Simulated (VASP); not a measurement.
# KCdF3 (I4/mcm) in VASP: single point with PBEsol

Aim: the single point of KCdF3 with PBEsol.

Program: VASP 6.6.1. These are calculated values, not measurements. Logs are shortened: lines on timing, memory, paths and dates and some standing lists are left out, and cuts for length are marked.

### Step 1. The cell of the first run

Symmetry: I4/mcm, No. 140, tetragonal system. Conventional cell: a = 6.202 Å, b = 6.202 Å, c = 8.771 Å, α = 90.00°, β = 90.00°, γ = 90.00°. K (site symmetry -42m) has 12 F at 2.88 to 3.33 Å and 8 Cd at 3.80 Å within 3.8 Å. Cd (site symmetry 4/m) has 6 F at 2.19 to 2.22 Å within 2.9 Å. Within 2.9 Å of F (site symmetry m2m) lie 2 Cd at 2.22 Å and 2 K at 2.88 Å. F (site symmetry 422) has 2 Cd at 2.19 Å within 2.9 Å.

### Step 2. Single point, PBEsol (atoms displaced along a vibrational mode)

Input file INCAR:

```
PREC     = Accurate       # precision mode
ENCUT    = 520            # plane-wave cutoff, eV
EDIFF    = 1E-6           # SCF threshold, eV
ISMEAR   = 0              # smearing method
SIGMA    = 0.02           # smearing width, eV
LREAL    = False          # projectors in reciprocal space
LASPH    = True           # aspherical terms in the spheres
NELM     = 60             # most SCF steps
ALGO     = Normal         # electronic algorithm
ISIF     = 2              # what is computed and relaxed
LWAVE    = False          # write WAVECAR
LCHARG   = False          # write CHGCAR
GGA      = PS             # functional
NBANDS   = 53             # bands
```

Input file KPOINTS:

```
regular mesh
0
Gamma
  6 6 6
```

Input file POSCAR:

```
KCdF3
1.0
    4.3853585298      4.3853585298      0.0000000000
    4.3853585298      0.0000000000      4.3853585298
    4.3853585298      0.0000000000     -4.3853585298
K Cd F
2 2 6
Direct
    0.0000000000      0.0000000000      0.0000000000
    0.0000000000      0.5000000000      0.5000000000
    0.5000000000      0.2500000000      0.7500000000
    0.5000000000      0.7500000000      0.2500000000
    0.5000000000      0.5364850442     -0.0364850442
    0.5000000000     -0.0364850442      0.5364850442
    0.0000000000      0.5000000000      0.0000000000
    0.0000000000      0.0000000000      0.5000000000
    0.5000000000      0.0364850442      1.0364850442
    0.5000000000      0.4635149558      0.4635149558
```

Potentials or basis: VASP PAW PBE potentials, release 64 (K_sv, Cd, F).

Run with:

```bash
$ cat potpaw_PBE.64/K_sv/POTCAR potpaw_PBE.64/Cd/POTCAR potpaw_PBE.64/F/POTCAR > POTCAR
$ mpirun -np 1 vasp_std > vasp.out
```

OUTCAR:

```text
PREC = Accurate
   ENCUT = 520
   EDIFF = 1E-6
   ISMEAR = 0
   LREAL = False
   LASPH = True
   NELM = 60
   ISIF = 2
   GGA = PS

 ion  position               nearest neighbor table
   1  0.000  0.000  0.000-   3 3.80   4 3.80   3 3.80   4 3.80   3 3.80   4 3.80   3 3.80   4 3.80

   2  0.000  0.500  0.500-   4 3.80   3 3.80   4 3.80   3 3.80   4 3.80   3 3.80   3 3.80   4 3.80

   3  0.500  0.250  0.750-   8 2.19   7 2.19   5 2.22   9 2.22  10 2.22   6 2.22   1 3.80   2 3.80
                             1 3.80   2 3.80   1 3.80   2 3.80   2 3.80   1 3.80
   4  0.500  0.750  0.250-   7 2.19   8 2.19   5 2.22   9 2.22  10 2.22   6 2.22   2 3.80   1 3.80
                             2 3.80   1 3.80   2 3.80   1 3.80   2 3.80   1 3.80
   5  0.500  0.536  0.964-   3 2.22   4 2.22
   6  0.500  0.964  0.536-   3 2.22   4 2.22
   7  0.000  0.500  0.000-   3 2.19   4 2.19
   8  0.000  0.000  0.500-   4 2.19   3 2.19
   9  0.500  0.036  0.036-   3 2.22   4 2.22
  10  0.500  0.464  0.464-   3 2.22   4 2.22

  LATTYP: Found a face centered cubic cell.
 ALAT       =     8.7707170596

  Lattice vectors:

 A1 = (   4.3853585298,   4.3853585298,   0.0000000000)
 A2 = (   4.3853585298,   0.0000000000,  -4.3853585298)
 A3 = (   0.0000000000,   4.3853585298,  -4.3853585298)

Analysis of symmetry for initial positions (statically):
=====================================================================
 Subroutine PRICEL returns:
 Original cell was already a primitive cell.

 Routine SETGRP: Setting up the symmetry group for a
 face centered cubic supercell.

 Subroutine GETGRP returns: Found 16 space group operations
 (whereof  8 operations were pure point group operations)
 out of a pool of 48 trial point group operations.

The static configuration has the point symmetry D_2d.
 The point group associated with its full space group is D_4h.

Analysis of symmetry for dynamics (positions and initial velocities):
=====================================================================
 Subroutine PRICEL returns:
 Original cell was already a primitive cell.

 Routine SETGRP: Setting up the symmetry group for a
 face centered cubic supercell.

 Subroutine GETGRP returns: Found 16 space group operations
 (whereof  8 operations were pure point group operations)
 out of a pool of 48 trial point group operations.

The dynamic configuration has the point symmetry D_2d.
 The point group associated with its full space group is D_4h.

 Subroutine INISYM returns: Found 16 space group operations
 (whereof  8 operations are pure point group operations),
 and found     1 'primitive' translations

----------------------------------------------------------------------------------------

                                     Primitive cell

  volume of cell :     168.6729

  direct lattice vectors                    reciprocal lattice vectors
     4.385358530  4.385358530  0.000000000     0.000000000  0.228031527  0.000000000
     4.385358530  0.000000000  4.385358530     0.114015763 -0.114015763  0.114015763
     4.385358530  0.000000000 -4.385358530     0.114015763 -0.114015763 -0.114015763

  length of vectors
     6.201833509  6.201833509  6.201833509     0.228031527  0.197481095  0.197481095

  position of ions in fractional coordinates (direct lattice)
     0.000000000  0.000000000  0.000000000
     0.000000000  0.500000000  0.500000000
     0.500000000  0.250000000  0.750000000
     0.500000000  0.750000000  0.250000000
     0.500000000  0.536485044  0.963514956
     0.500000000  0.963514956  0.536485044
     0.000000000  0.500000000  0.000000000
     0.000000000  0.000000000  0.500000000
     0.500000000  0.036485044  0.036485044
     0.500000000  0.463514956  0.463514956

  ion indices of the primitive-cell ions
   primitive index   ion index
                 1           1
                 2           2
                 3           3
                 4           4
                 5           5
                 6           6
                 7           7
                 8           8
                 9           9
                10          10

----------------------------------------------------------------------------------------

 KPOINTS: regular mesh

Automatic generation of k-mesh.
 Grid dimensions read from file:
 generate k-points for:    6    6    6

 Generating k-lattice:

  Cartesian coordinates                     Fractional coordinates (reciprocal lattice)
     0.000000000  0.038005254  0.000000000     0.166666667  0.000000000  0.000000000
     0.019002627 -0.019002627  0.019002627     0.000000000  0.166666667  0.000000000
     0.019002627 -0.019002627 -0.019002627     0.000000000  0.000000000  0.166666667

  Length of vectors
     0.038005254  0.032913516  0.032913516

  Shift w.r.t. Gamma in fractional coordinates (k-lattice)
     0.000000000  0.000000000  0.000000000

 Subroutine IBZKPT returns following result:
 ===========================================

 Found     30 irreducible k-points:

 Following reciprocal coordinates:
            Coordinates               Weight
  0.000000  0.000000  0.000000      1.000000
  0.166667  0.000000  0.000000      2.000000
  0.166667  0.166667  0.166667      4.000000
  0.333333  0.000000  0.000000      2.000000
  0.333333  0.333333  0.333333      4.000000
  0.500000  0.000000  0.000000      1.000000
[... 16 lines left out ...]
  0.500000  0.166667  0.166667      8.000000
  0.333333  0.166667  0.500000      8.000000
 [... further k-points ...]
   k-points           NKPTS =     30   k-points in BZ     NKDIM =     30   number of bands    NBANDS=     53
   number of dos      NEDOS =    301   number of ions     NIONS =     10
   total plane-waves  NPLWV = 110592
   dimension x,y,z NGX =    48 NGY =   48 NGZ =   48
   dimension x,y,z NGXF=    96 NGYF=   96 NGZF=   96
   ions per type =               2   2   6
   NGX,Y,Z   is equivalent  to a cutoff of  12.87, 12.87, 12.87 a.u.
   NGXF,Y,Z  is equivalent  to a cutoff of  25.73, 25.73, 25.73 a.u.
 SYSTEM =  unknown system
   PREC   = accura    normal or accurate (medium, high low for compatibility)
   ISTART =      0    job   : 0-new  1-cont  2-samecut
   ICHARG =      2    charge: 1-file 2-atom 10-const
   ISPIN  =      1    spin polarized calculation?
   LNONCOLLINEAR =      F non collinear calculations
   LSORBIT =      F    spin-orbit coupling
   LASPH  =      T    aspherical Exc in radial PAW
   ENCUT  =  520.0 eV  38.22 Ry    6.18 a.u.  11.53 11.53 11.53*2*pi/ulx,y,z
   NELM   =     60;   NELMIN=  2; NELMDL= -5     # of ELM steps
   EDIFF  = 0.1E-05   stopping-criterion for ELM
   LREAL  =      F    real-space projection
   EDIFFG = 0.1E-04   stopping-criterion for IOM
   NSW    =      0    number of steps for IOM
   IBRION =     -1    ionic relax: 0-MD 1-quasi-New 2-CG
   NFREE  =      0    steps in history (QN), initial steepest desc. (CG)
   ISIF   =      2    stress and relaxation
   ISYM   =      2    0-nonsym 1-usesym 2-fastsym
   POTIM  = 0.5000    time-step for ionic-motion
   TEBEG  =    0.0;   TEEND  =   0.0 temperature during run
   PSTRESS=    0.0 pullay stress
   NELECT =      84.0000    total number of electrons
   NUPDOWN=      -1.0000    fix difference up-down
   EMIN   =  10.00;   EMAX   =-10.00  energy-range for DOS
   EFERMI =   0.00;   METHOD = LEGACY
   ISMEAR =     0;   SIGMA  =   0.02  broadening in eV -4-tet -1-fermi 0-gaus
   EFERMI_NEDOS =   21; number of points for ismear=-14 and -15
   IALGO  =     38    algorithm
   IMIX   =      4    mixing-type and parameters
     AMIX     =   0.40;   BMIX     =  1.00
     AMIX_MAG =   1.60;   BMIX_MAG =  1.00
  volume/ion in A,a.u.               =      16.87       113.83
  Fermi-wavevector in a.u.,A,eV,Ry     =   1.297636  2.452176 22.910288  1.683859
  Thomas-Fermi vector in A             =   2.429016
   LORBIT       =      0    0 simple, 1 ext, 2 COOP (PROOUT), +10 PAW based schemes
   GGA     = PS    functional components
   LHFCALC =     F    Hartree Fock is set to
   AEXX    =    0.0000 exact exchange contribution
   IVDW    =     0    specifies the selected vdW correction
   LEPSILON=     F    determine dielectric tensor
   LRPA    =     F    only Hartree local field effects (RPA)
 non-spin polarized calculation
 Gauss-broadening in eV      SIGMA  =   0.02
  energy-cutoff  :      520.00
  volume of cell :      168.67
 maximum number of plane-waves:      4573
 NGX is ok and might be reduce to    48
   NGX = 23   NGY = 23   NGZ = 23

 number of electron      84.0000014 magnetization

 Free energy of the ion-electron system (eV)
  ---------------------------------------------------
  ext. energy  EPLUGINS =         0.00000000
  ---------------------------------------------------
  free energy    TOTEN  =       -40.43639584 eV

  energy without entropy =      -40.43639584  energy(sigma->0) =      -40.43639584

 E-fermi :  -1.5193     XC(G=0):  -9.2195

 val. band max:       -1.7039144965   @ k =   0.0000   0.0000   0.0000
 cond. band min:       1.2658191625   @ k =   0.0000   0.0000   0.0000
 fundamental gap:      2.9697336591
 Fermi energy:        -1.5192966637

 k-point     1 :       0.0000    0.0000    0.0000
  band No.  band energies     occupation
      1     -28.9825      2.00000
      2     -28.9674      2.00000
      3     -22.4584      2.00000
      4     -22.2307      2.00000
      5     -22.1802      2.00000
      6     -22.1371      2.00000
[... 45 lines left out ...]
     52       8.7072      0.00000
     53       8.8221      0.00000

 k-point     2 :       0.1667    0.0000    0.0000
  band No.  band energies     occupation
      1     -28.9808      2.00000
      2     -28.9686      2.00000
      3     -22.4316      2.00000
      4     -22.2542      2.00000
      5     -22.1891      2.00000
      6     -22.1385      2.00000
[... 45 lines left out ...]
     52       8.6211      0.00000
     53       8.6214      0.00000
[... 1174 lines left out ...]
     52       8.6572      0.00000
     53       8.7255      0.00000

 k-point    24 :       0.3333    0.1667    0.5000
  band No.  band energies     occupation
      1     -28.9770      2.00000
      2     -28.9713      2.00000
      3     -22.3915      2.00000
      4     -22.2351      2.00000
      5     -22.2330      2.00000
      6     -22.1630      2.00000
[... 45 lines left out ...]
     52       8.5371      0.00000
     53       8.6550      0.00000

 [... further k-points ...]
[... 5 lines left out ...]
  --------------------------------------------------------------------------------------
  -------------------------------------------------------------------------------------
  Total       -0.6080543      0.2117816     -0.6080543      0.0000000      0.0000000      0.0000000
  in kB       -5.7757396      2.0116546     -5.7757396      0.0000000      0.0000000      0.0000000
  external PRESSURE =      -3.1799415 kB  Pullay stress =       0.0000000 kB

 VOLUME and BASIS-vectors are now :
 -----------------------------------------------------------------------------
  energy-cutoff  :      520.00
  volume of cell :      168.67
      direct lattice vectors                 reciprocal lattice vectors
     4.385358530  4.385358530  0.000000000     0.000000000  0.228031527  0.000000000
     4.385358530  0.000000000  4.385358530     0.114015763 -0.114015763  0.114015763
     4.385358530  0.000000000 -4.385358530     0.114015763 -0.114015763 -0.114015763

 POSITION                                       TOTAL-FORCE (eV/Angst)
 -----------------------------------------------------------------------------------
      0.00000      0.00000      0.00000        -0.000000     -0.000000     -0.000000
      4.38536      0.00000      0.00000        -0.000000     -0.000000     -0.000000
      6.57804      2.19268     -2.19268        -0.000000     -0.000000     -0.000000
      6.57804      2.19268      2.19268        -0.000000     -0.000000     -0.000000
      8.77072      2.19268     -1.87268        -0.000000      0.000000      0.138778
      8.77072      2.19268      1.87268        -0.000000     -0.000000     -0.138778
      2.19268      0.00000      2.19268        -0.000000     -0.000000     -0.000000
      2.19268      0.00000     -2.19268        -0.000000     -0.000000     -0.000000
      2.51268      2.19268      0.00000         0.138778      0.000000     -0.000000
      6.25804      2.19268      0.00000        -0.138778     -0.000000     -0.000000
 -----------------------------------------------------------------------------------
    total drift:                                0.000000      0.000000     -0.000000

  FREE ENERGIE OF THE ION-ELECTRON SYSTEM (eV)
  ---------------------------------------------------
  free  energy   TOTEN  =       -40.4363958385 eV

  energy  without entropy=      -40.4363958385  energy(sigma->0) =      -40.43639584
```

Wall time 3.9 min (1 thread of Intel Xeon Platinum 8488C (Sapphire Rapids), shared host); peak memory 0.44 GiB.

What came out:

| Property | Result |
| --- | --- |
| Free energy | -40.4364 eV |
| Pressure | -0.3 GPa |
| Largest force | 0.139 eV/Å |
| Band gap on the k mesh | 2.97 eV |

Forces in eV/Å, atoms in the order of the input:
```
K    0.000  0.000  0.000
K    0.000  0.000  0.000
Cd   0.000  0.000  0.000
Cd   0.000  0.000  0.000
F    0.000  0.000  0.139
F    0.000  0.000 -0.139
F    0.000  0.000  0.000
F    0.000  0.000  0.000
F    0.139  0.000  0.000
F   -0.139  0.000  0.000
```

Levels at points of the mesh, in eV from the valence-band top:
| k point | band 40 | band 41 | band 42 | band 43 | band 44 | band 45 |
| --- | --- | --- | --- | --- | --- | --- |
| (0.00, 0.00, 0.00) | -1.35 | -0.08 | 0.00 | 2.97 | 7.75 | 7.75 |
| (0.50, 0.00, 0.00) | -1.56 | -1.14 | -0.08 | 5.49 | 6.78 | 6.91 |
| (0.50, 0.50, 0.50) | -1.35 | -1.32 | -0.02 | 5.42 | 6.86 | 7.01 |
| (0.00, 0.50, 0.00) | -1.10 | -1.08 | -1.08 | 5.26 | 5.26 | 8.74 |

Caveat: the cell differs from its parent crystal (atoms displaced along a vibrational mode); the PAW data sets were made with another functional, which shifts forces and pressure a little. A k mesh can miss the band edges.
